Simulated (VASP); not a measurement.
# YIn (Pm-3m) in VASP: single point with PBEsol

Aim: the single point of YIn with PBEsol.

Program: VASP 6.6.1. These are calculated values, not measurements. Logs are shortened: lines on timing, memory, paths and dates and some standing lists are left out, and cuts for length are marked.

## Step 1: The cell of the first run

Symmetry: Pm-3m, No. 221, cubic system. Conventional cell: a = 3.810 Å, b = 3.810 Å, c = 3.810 Å, α = 90.00°, β = 90.00°, γ = 90.00°. Y (site symmetry m-3m) has 8 In at 3.30 Å and 6 Y at 3.81 Å within 4.3 Å. In (site symmetry m-3m) has 8 Y at 3.30 Å and 6 In at 3.81 Å within 4.3 Å.

## Step 2: Single point, PBEsol, collinear spin

File INCAR:

```
  PREC = Accurate
  ENCUT = 520
  EDIFF = 1E-7
  ISMEAR = -1
  SIGMA = 0.08
  LREAL = F
  LASPH = T
  NELM = 150
  ALGO = Normal
  ISIF = 2
  LWAVE = F
  LCHARG = F
  ISPIN = 2
  MAGMOM = 0.3 0
  LORBIT = 11
  NUPDOWN = 0.3
  LMAXMIX = 4
  GGA = PS
  NBANDS = 23
```

File KPOINTS:

```
regular mesh
0
Gamma
  9 9 9
```

File POSCAR:

```
YIn
1.0
    3.8100000000      0.0000000000      0.0000000000
    0.0000000000      3.8100000000      0.0000000000
    0.0000000000      0.0000000000      3.8100000000
Y In
1 1
Direct
    0.5000000000      0.5000000000      0.5000000000
    0.0000000000      0.0000000000      0.0000000000
```

Potentials or basis: VASP PAW PBE potentials, release 64 (Y_sv, In_d).

Started as:

```bash
$ cat potpaw_PBE.64/Y_sv/POTCAR potpaw_PBE.64/In_d/POTCAR > POTCAR
$ mpirun -np 1 vasp_std > vasp.out
```

OUTCAR:

```text
PREC = Accurate
   ENCUT = 520
   EDIFF = 1E-7
   ISMEAR = -1
   LREAL = F
   LASPH = T
   NELM = 150
   ISIF = 2
   ISPIN = 2
   LORBIT = 11
   NUPDOWN = 0.3
   GGA = PS

 ion  position               nearest neighbor table
   1  0.500  0.500  0.500-   2 3.30   2 3.30   2 3.30   2 3.30   2 3.30   2 3.30   2 3.30   2 3.30

   2  0.000  0.000  0.000-   1 3.30   1 3.30   1 3.30   1 3.30   1 3.30   1 3.30   1 3.30   1 3.30

  LATTYP: Found a simple cubic cell.
 ALAT       =     3.8100000000

  Lattice vectors:

 A1 = (   3.8100000000,   0.0000000000,   0.0000000000)
 A2 = (   0.0000000000,   3.8100000000,   0.0000000000)
 A3 = (   0.0000000000,   0.0000000000,   3.8100000000)

Analysis of symmetry for initial positions (statically):
=====================================================================
 Subroutine PRICEL returns:
 Original cell was already a primitive cell.

 Routine SETGRP: Setting up the symmetry group for a
 simple cubic supercell.

 Subroutine GETGRP returns: Found 48 space group operations
 (whereof 48 operations were pure point group operations)
 out of a pool of 48 trial point group operations.

The static configuration has the point symmetry O_h .

Analysis of symmetry for dynamics (positions and initial velocities):
=====================================================================
 Subroutine PRICEL returns:
 Original cell was already a primitive cell.

 Routine SETGRP: Setting up the symmetry group for a
 simple cubic supercell.

 Subroutine GETGRP returns: Found 48 space group operations
 (whereof 48 operations were pure point group operations)
 out of a pool of 48 trial point group operations.

The dynamic configuration has the point symmetry O_h .

Analysis of structural, dynamic, and magnetic symmetry:
=====================================================================
 Subroutine PRICEL returns:
 Original cell was already a primitive cell.

 Routine SETGRP: Setting up the symmetry group for a
 simple cubic supercell.

 Subroutine GETGRP returns: Found 48 space group operations
 (whereof 48 operations were pure point group operations)
 out of a pool of 48 trial point group operations.

The overall configuration has the point symmetry O_h .

 Subroutine INISYM returns: Found 48 space group operations
 (whereof 48 operations are pure point group operations),
 and found     1 'primitive' translations

[... 115 lines left out ...]
  volume/ion in A,a.u.               =      27.65       186.61
  Fermi-wavevector in a.u.,A,eV,Ry     =   1.239425  2.342174 20.900922  1.536174
  Thomas-Fermi vector in A             =   2.373909
   LORBIT       =     11    0 simple, 1 ext, 2 COOP (PROOUT), +10 PAW based schemes
   GGA     = PS    functional components
   LHFCALC =     F    Hartree Fock is set to
   AEXX    =    0.0000 exact exchange contribution
   IVDW    =     0    specifies the selected vdW correction
   LEPSILON=     F    determine dielectric tensor
   LRPA    =     F    only Hartree local field effects (RPA)
 spin polarized calculation
  energy-cutoff  :      520.00
  volume of cell :       55.31
 maximum number of plane-waves:      1503
   NGX = 15   NGY = 15   NGZ = 15

 number of electron      23.9999988 magnetization       0.3000000

 Free energy of the ion-electron system (eV)
  ---------------------------------------------------
  ext. energy  EPLUGINS =         0.00000000
  ---------------------------------------------------
  free energy    TOTEN  =       -10.84213503 eV

  energy without entropy =      -10.81335043  energy(sigma->0) =      -10.82774273

 E-fermi :   5.3696     XC(G=0): -10.2039

 val. band max:        5.5755845905   @ k =   0.4444   0.1111   0.0000
 cond. band min:       5.3986924354   @ k =   0.1111   0.0000   0.0000
 fundamental gap:     -0.1768921550
 Fermi energy:         5.6951964982

 spin component 1

 k-point     1 :       0.0000    0.0000    0.0000
  band No.  band energies     occupation
      1     -37.5315      1.00000
      2     -17.4725      1.00000
      3     -17.4725      1.00000
      4     -17.4725      1.00000
      5      -8.7832      1.00000
      6      -8.7832      1.00000
[... 613 lines left out ...]
     22      16.6686      0.00000
     23      17.6183      0.00000

 [... further k-points ...]

 spin component 2

 k-point     1 :       0.0000    0.0000    0.0000
  band No.  band energies     occupation
      1     -37.4629      1.00000
      2     -17.3862      1.00000
      3     -17.3862      1.00000
      4     -17.3862      1.00000
      5      -8.7760      1.00000
      6      -8.7760      1.00000
[... 613 lines left out ...]
     22      16.7921      0.00000
     23      17.7492      0.00000

 [... further k-points ...]

------------------------ aborting loop because EDIFF is reached ----------------------------------------

  FORCE on cell =-STRESS in cart. coord.  units (eV):
  Direction    XX          YY          ZZ          XY          YZ          ZX
  --------------------------------------------------------------------------------------
  -------------------------------------------------------------------------------------
  Total       -1.4465365     -1.4465365     -1.4465365     -0.0000000     -0.0000000      0.0000000
  in kB      -41.9049238    -41.9049238    -41.9049238     -0.0000000     -0.0000000      0.0000000
  external PRESSURE =     -41.9049238 kB  Pullay stress =       0.0000000 kB

 VOLUME and BASIS-vectors are now :
 -----------------------------------------------------------------------------
  energy-cutoff  :      520.00
  volume of cell :       55.31
      direct lattice vectors                 reciprocal lattice vectors
     3.810000000  0.000000000  0.000000000     0.262467192  0.000000000  0.000000000
     0.000000000  3.810000000  0.000000000     0.000000000  0.262467192  0.000000000
     0.000000000  0.000000000  3.810000000     0.000000000  0.000000000  0.262467192

 POSITION                                       TOTAL-FORCE (eV/Angst)
 -----------------------------------------------------------------------------------
      1.90500      1.90500      1.90500         0.000000      0.000000      0.000000
      0.00000      0.00000      0.00000         0.000000      0.000000      0.000000
 -----------------------------------------------------------------------------------
    total drift:                               -0.000000      0.000000      0.000000

  FREE ENERGIE OF THE ION-ELECTRON SYSTEM (eV)
  ---------------------------------------------------
  free  energy   TOTEN  =       -10.8421350282 eV

  energy  without entropy=      -10.8133504309  energy(sigma->0) =      -10.82774273

 total charge

# of ion       s       p       d       f       tot
--------------------------------------------------
    1        2.196   6.252   0.933   0.014   9.395
    2        0.920   0.708   9.827   0.000  11.455
--------------------------------------------------
tot          3.116   6.960  10.760   0.014  20.850

 magnetization (x)

# of ion       s       p       d       f       tot
--------------------------------------------------
    1        0.010   0.016   0.133   0.001   0.159
    2        0.003   0.012   0.005   0.000   0.020
--------------------------------------------------
tot          0.013   0.028   0.138   0.001   0.179
```

Wall time 40 s (1 thread of Intel Xeon 6975P-C (Granite Rapids), shared host); peak memory 0.23 GiB.

What came out:

```yaml
Free_energy: -10.8421 eV
Pressure: -4.2 GPa
Net_moment: 0.30 μB per cell
Site_moments: Y +0.16; In +0.02 μB
Valence_electrons_inside_the_program's_atomic_spheres: Y 9.39; In 11.46
```

Caveat: the cell stands under tension; the PAW data sets were made with another functional, which shifts forces and pressure a little; spin-orbit coupling is left out, which moves the levels of the heavy elements; the total moment is fixed, so each spin has its own Fermi level.
